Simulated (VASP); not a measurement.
# Cd3Pt7 in VASP: reference runs

Reference runs on Cd3Pt7: the cell as given.

All numbers are computed with VASP 6.6.1; they aren't measurements. Logs are shortened: lines on timing, memory, paths and dates and some standing lists are left out, and cuts for length are marked.

## Step 1: The cell of the first run

The cell holds a slab with vacuum, 10 atoms: a = 4.011 Å, b = 4.011 Å, c = 23.021 Å, α = 90.00°, β = 90.00°, γ = 90.00°.

## Step 2: Single point, PBE (the (1 0 0) slab of CdPt3, cut from the database cell, not relaxed)

INCAR

```
PREC = Accurate ; ENCUT = 520
EDIFF = 1E-7 ; ISMEAR = -1
SIGMA = 0.05 ; LREAL = F
LASPH = T ; NELM = 100
ALGO = Normal ; ISIF = 2
LWAVE = F ; LCHARG = F
LDIPOL = T ; IDIPOL = 3
DIPOL = 0.5 0.5 0.500 ; GGA = PE
NBANDS = 64
```

KPOINTS

```
regular mesh
0
Gamma
  7 7 1
```

POSCAR

```
Cd3Pt7
1.0
    4.0107275700      0.0000000000      0.0000000000
    0.0000000000      4.0107275700      0.0000000000
    0.0000000000      0.0000000000     23.0214551400
Cd Pt
3 7
Direct
    0.0000000000      0.0000000000      0.3257830556
    0.0000000000      0.0000000000      0.5000000000
    0.0000000000      0.0000000000      0.6742169444
    0.5000000000      0.5000000000      0.3257830556
    0.0000000000      0.5000000000      0.4128915278
    0.5000000000      0.0000000000      0.4128915278
    0.5000000000      0.5000000000      0.5000000000
    0.0000000000      0.5000000000      0.5871084722
    0.5000000000      0.0000000000      0.5871084722
    0.5000000000      0.5000000000      0.6742169444
```

Potentials or basis: VASP PAW PBE potentials, release 64 (Cd, Pt).

Command:

```sh
cat potpaw_PBE.64/Cd/POTCAR potpaw_PBE.64/Pt/POTCAR > POTCAR
mpirun -np 1 vasp_std > vasp.out
```

OUTCAR:

```text
PREC = Accurate
   ENCUT = 520
   EDIFF = 1E-7
   ISMEAR = -1
   LREAL = F
   LASPH = T
   NELM = 100
   ISIF = 2
   GGA = PE

 ion  position               nearest neighbor table
   1  0.000  0.000  0.326-   4 2.84   4 2.84   4 2.84   4 2.84   5 2.84   6 2.84   6 2.84   5 2.84

   2  0.000  0.000  0.500-   7 2.84   7 2.84   7 2.84   7 2.84   9 2.84   5 2.84   6 2.84   8 2.84
                             6 2.84   5 2.84   9 2.84   8 2.84
   3  0.000  0.000  0.674-  10 2.84  10 2.84  10 2.84  10 2.84   9 2.84   9 2.84   8 2.84   8 2.84

   4  0.500  0.500  0.326-   1 2.84   1 2.84   1 2.84   1 2.84   6 2.84   6 2.84   5 2.84   5 2.84

   5  0.000  0.500  0.413-   6 2.84   6 2.84   6 2.84   6 2.84   7 2.84   1 2.84   2 2.84   2 2.84
                             4 2.84   4 2.84   7 2.84   1 2.84
   6  0.500  0.000  0.413-   5 2.84   5 2.84   5 2.84   5 2.84   7 2.84   4 2.84   2 2.84   7 2.84
                             1 2.84   2 2.84   4 2.84   1 2.84
   7  0.500  0.500  0.500-   2 2.84   2 2.84   2 2.84   2 2.84   9 2.84   5 2.84   6 2.84   9 2.84
                             6 2.84   5 2.84   8 2.84   8 2.84
   8  0.000  0.500  0.587-   9 2.84   9 2.84   9 2.84   9 2.84  10 2.84   2 2.84   3 2.84   3 2.84
                             7 2.84   7 2.84  10 2.84   2 2.84
   9  0.500  0.000  0.587-   8 2.84   8 2.84   8 2.84   8 2.84  10 2.84   7 2.84   3 2.84  10 2.84
                             2 2.84   3 2.84   7 2.84   2 2.84
  10  0.500  0.500  0.674-   3 2.84   3 2.84   3 2.84   3 2.84   9 2.84   9 2.84   8 2.84   8 2.84

  LATTYP: Found a simple tetragonal cell.
 ALAT       =     4.0107275700
 C/A-ratio  =     5.7399698030

  Lattice vectors:

 A1 = (   4.0107275700,   0.0000000000,   0.0000000000)
 A2 = (   0.0000000000,   4.0107275700,   0.0000000000)
 A3 = (   0.0000000000,   0.0000000000,  23.0214551400)

Analysis of symmetry for initial positions (statically):
=====================================================================
 Subroutine PRICEL returns:
 Original cell was already a primitive cell.

 Routine SETGRP: Setting up the symmetry group for a
 simple tetragonal supercell.

 Subroutine GETGRP returns: Found 16 space group operations
 (whereof 16 operations were pure point group operations)
 out of a pool of 16 trial point group operations.

The static configuration has the point symmetry D_4h.

Analysis of symmetry for dynamics (positions and initial velocities):
=====================================================================
 Subroutine PRICEL returns:
 Original cell was already a primitive cell.

 Routine SETGRP: Setting up the symmetry group for a
 simple tetragonal supercell.

 Subroutine GETGRP returns: Found 16 space group operations
 (whereof 16 operations were pure point group operations)
 out of a pool of 16 trial point group operations.

The dynamic configuration has the point symmetry D_4h.

 Subroutine INISYM returns: Found 16 space group operations
 (whereof 16 operations are pure point group operations),
 and found     1 'primitive' translations

----------------------------------------------------------------------------------------

                                     Primitive cell

  volume of cell :     370.3216

  direct lattice vectors                    reciprocal lattice vectors
     4.010727570  0.000000000  0.000000000     0.249331320  0.000000000  0.000000000
     0.000000000  4.010727570  0.000000000     0.000000000  0.249331320  0.000000000
     0.000000000  0.000000000 23.021455140     0.000000000  0.000000000  0.043437741

  length of vectors
     4.010727570  4.010727570 23.021455140     0.249331320  0.249331320  0.043437741

  position of ions in fractional coordinates (direct lattice)
     0.000000000  0.000000000  0.325783056
     0.000000000  0.000000000  0.500000000
     0.000000000  0.000000000  0.674216944
     0.500000000  0.500000000  0.325783056
     0.000000000  0.500000000  0.412891528
     0.500000000  0.000000000  0.412891528
     0.500000000  0.500000000  0.500000000
     0.000000000  0.500000000  0.587108472
     0.500000000  0.000000000  0.587108472
     0.500000000  0.500000000  0.674216944

  ion indices of the primitive-cell ions
   primitive index   ion index
                 1           1
                 2           2
                 3           3
                 4           4
                 5           5
                 6           6
                 7           7
                 8           8
                 9           9
                10          10

----------------------------------------------------------------------------------------

 KPOINTS: regular mesh

Automatic generation of k-mesh.
 Grid dimensions read from file:
 generate k-points for:    7    7    1

 Generating k-lattice:

  Cartesian coordinates                     Fractional coordinates (reciprocal lattice)
     0.035618760  0.000000000  0.000000000     0.142857143  0.000000000  0.000000000
     0.000000000  0.035618760  0.000000000     0.000000000  0.142857143  0.000000000
     0.000000000  0.000000000  0.043437741     0.000000000  0.000000000  1.000000000

  Length of vectors
     0.035618760  0.035618760  0.043437741

  Shift w.r.t. Gamma in fractional coordinates (k-lattice)
     0.000000000  0.000000000  0.000000000

 Subroutine IBZKPT returns following result:
 ===========================================

 Found     10 irreducible k-points:

 Following reciprocal coordinates:
            Coordinates               Weight
  0.000000  0.000000  0.000000      1.000000
  0.142857  0.000000  0.000000      4.000000
  0.285714  0.000000  0.000000      4.000000
  0.428571  0.000000  0.000000      4.000000
  0.142857  0.142857  0.000000      4.000000
  0.285714  0.142857  0.000000      8.000000
  0.428571  0.142857  0.000000      8.000000
  0.285714  0.285714  0.000000      4.000000
  0.428571  0.285714  0.000000      8.000000
  0.428571  0.428571  0.000000      4.000000
   k-points           NKPTS =     10   k-points in BZ     NKDIM =     10   number of bands    NBANDS=     64
   number of dos      NEDOS =    301   number of ions     NIONS =     10
   total plane-waves  NPLWV = 162000
   dimension x,y,z NGX =    30 NGY =   30 NGZ =  180
   dimension x,y,z NGXF=    60 NGYF=   60 NGZF=  360
   ions per type =               3   7
   NGX,Y,Z   is equivalent  to a cutoff of  12.44, 12.44, 13.00 a.u.
   NGXF,Y,Z  is equivalent  to a cutoff of  24.87, 24.87, 26.00 a.u.
 SYSTEM =  unknown system
   PREC   = accura    normal or accurate (medium, high low for compatibility)
   ISTART =      0    job   : 0-new  1-cont  2-samecut
   ICHARG =      2    charge: 1-file 2-atom 10-const
   ISPIN  =      1    spin polarized calculation?
   LNONCOLLINEAR =      F non collinear calculations
   LSORBIT =      F    spin-orbit coupling
   LASPH  =      T    aspherical Exc in radial PAW
   ENCUT  =  520.0 eV  38.22 Ry    6.18 a.u.   7.46  7.46 42.80*2*pi/ulx,y,z
   NELM   =    100;   NELMIN=  2; NELMDL= -5     # of ELM steps
   EDIFF  = 0.1E-06   stopping-criterion for ELM
   LREAL  =      F    real-space projection
   EDIFFG = 0.1E-05   stopping-criterion for IOM
   NSW    =      0    number of steps for IOM
   IBRION =     -1    ionic relax: 0-MD 1-quasi-New 2-CG
   NFREE  =      0    steps in history (QN), initial steepest desc. (CG)
   ISIF   =      2    stress and relaxation
   ISYM   =      2    0-nonsym 1-usesym 2-fastsym
   POTIM  = 0.5000    time-step for ionic-motion
   TEBEG  =    0.0;   TEEND  =   0.0 temperature during run
   PSTRESS=    0.0 pullay stress
   NELECT =     106.0000    total number of electrons
   NUPDOWN=      -1.0000    fix difference up-down
   EMIN   =  10.00;   EMAX   =-10.00  energy-range for DOS
   EFERMI =   0.00;   METHOD = LEGACY
   ISMEAR =    -1;   SIGMA  =   0.05  broadening in eV -4-tet -1-fermi 0-gaus
   EFERMI_NEDOS =   21; number of points for ismear=-14 and -15
   IALGO  =     38    algorithm
   IMIX   =      4    mixing-type and parameters
     AMIX     =   0.40;   BMIX     =  1.00
     AMIX_MAG =   1.60;   BMIX_MAG =  1.00
  volume/ion in A,a.u.               =      37.03       249.91
  Fermi-wavevector in a.u.,A,eV,Ry     =   1.078906  2.038837 15.837711  1.164039
  Thomas-Fermi vector in A             =   2.214857
   LORBIT       =      0    0 simple, 1 ext, 2 COOP (PROOUT), +10 PAW based schemes
   GGA     = PE    functional components
   LHFCALC =     F    Hartree Fock is set to
   AEXX    =    0.0000 exact exchange contribution
   IVDW    =     0    specifies the selected vdW correction
   LEPSILON=     F    determine dielectric tensor
   LRPA    =     F    only Hartree local field effects (RPA)
 non-spin polarized calculation
  energy-cutoff  :      520.00
  volume of cell :      370.32
 maximum number of plane-waves:     10023
 NGX is ok and might be reduce to    30
   NGX = 15   NGY = 15   NGZ = 85

 number of electron     106.0000006 magnetization

 dipolmoment           0.000000      0.000000     -0.000000 electrons x Angstroem

 Free energy of the ion-electron system (eV)
  ---------------------------------------------------
  ext. energy  EPLUGINS =         0.00000000
  ---------------------------------------------------
  free energy    TOTEN  =       -44.41561730 eV

  energy without entropy =      -44.34394399  energy(sigma->0) =      -44.37978065

 E-fermi :   0.7666     XC(G=0):  -6.4626

 val. band max:        0.7581028169   @ k =   0.4286   0.2857   0.0000
 cond. band min:       0.8110773131   @ k =   0.1429   0.1429   0.0000
 fundamental gap:      0.0529744962
 Fermi energy:         0.7666209175

 k-point     1 :       0.0000    0.0000    0.0000
  band No.  band energies     occupation
      1      -8.3227      2.00000
      2      -7.8705      2.00000
      3      -7.8654      2.00000
      4      -7.7013      2.00000
      5      -7.6450      2.00000
      6      -7.6450      2.00000
[... 659 lines left out ...]
     63       4.2630      0.00000
     64       4.2759      0.00000

------------------------ aborting loop because EDIFF is reached ----------------------------------------

 vacuum level on the upper side and lower side of the slab       (xc-potential included)        -0.079        -0.079

  FORCE on cell =-STRESS in cart. coord.  units (eV):
  Direction    XX          YY          ZZ          XY          YZ          ZX
  --------------------------------------------------------------------------------------
  -------------------------------------------------------------------------------------
  Total       -0.8769949     -0.8769949      2.4498150      0.0000000      0.0000000      0.0000000
  in kB       -3.7942727     -3.7942727     10.5989970      0.0000000      0.0000000      0.0000000
  external PRESSURE =       1.0034839 kB  Pullay stress =       0.0000000 kB

 VOLUME and BASIS-vectors are now :
 -----------------------------------------------------------------------------
  energy-cutoff  :      520.00
  volume of cell :      370.32
      direct lattice vectors                 reciprocal lattice vectors
     4.010727570  0.000000000  0.000000000     0.249331320  0.000000000  0.000000000
     0.000000000  4.010727570  0.000000000     0.000000000  0.249331320  0.000000000
     0.000000000  0.000000000 23.021455140     0.000000000  0.000000000  0.043437741

 POSITION                                       TOTAL-FORCE (eV/Angst)
 -----------------------------------------------------------------------------------
      0.00000      0.00000      7.50000        -0.000000      0.000000     -1.078696
      0.00000      0.00000     11.51073        -0.000000      0.000000      0.000000
      0.00000      0.00000     15.52146         0.000000      0.000000      1.078696
      2.00536      2.00536      7.50000        -0.000000     -0.000000      0.772681
      0.00000      2.00536      9.50536        -0.000000      0.000000     -0.010161
      2.00536      0.00000      9.50536        -0.000000     -0.000000     -0.010161
      2.00536      2.00536     11.51073        -0.000000      0.000000      0.000000
      0.00000      2.00536     13.51609        -0.000000     -0.000000      0.010161
      2.00536      0.00000     13.51609         0.000000     -0.000000      0.010161
      2.00536      2.00536     15.52146         0.000000      0.000000     -0.772681
 -----------------------------------------------------------------------------------
    total drift:                                0.000000      0.000000     -0.000000

  FREE ENERGIE OF THE ION-ELECTRON SYSTEM (eV)
  ---------------------------------------------------
  free  energy   TOTEN  =       -44.4156173018 eV

  energy  without entropy=      -44.3439439914  energy(sigma->0) =      -44.37978065

 vacuum level on the upper side and lower side of the slab         5.624         5.624
```

Wall time 3.7 min (1 thread of Intel Xeon 6975P-C (Granite Rapids), shared host); peak memory 0.51 GiB.

What came out:

- Free energy: -44.4156 eV
- Largest force: 1.079 eV/Å
- Band gap on the k mesh: none (metal or under the smearing width)

Forces on the atoms (eV/Å):
```
Cd   0.000  0.000 -1.079
Cd   0.000  0.000  0.000
Cd   0.000  0.000  1.079
Pt   0.000  0.000  0.773
Pt   0.000  0.000 -0.010
Pt   0.000  0.000 -0.010
Pt   0.000  0.000  0.000
Pt   0.000  0.000  0.010
Pt   0.000  0.000  0.010
Pt   0.000  0.000 -0.773
```
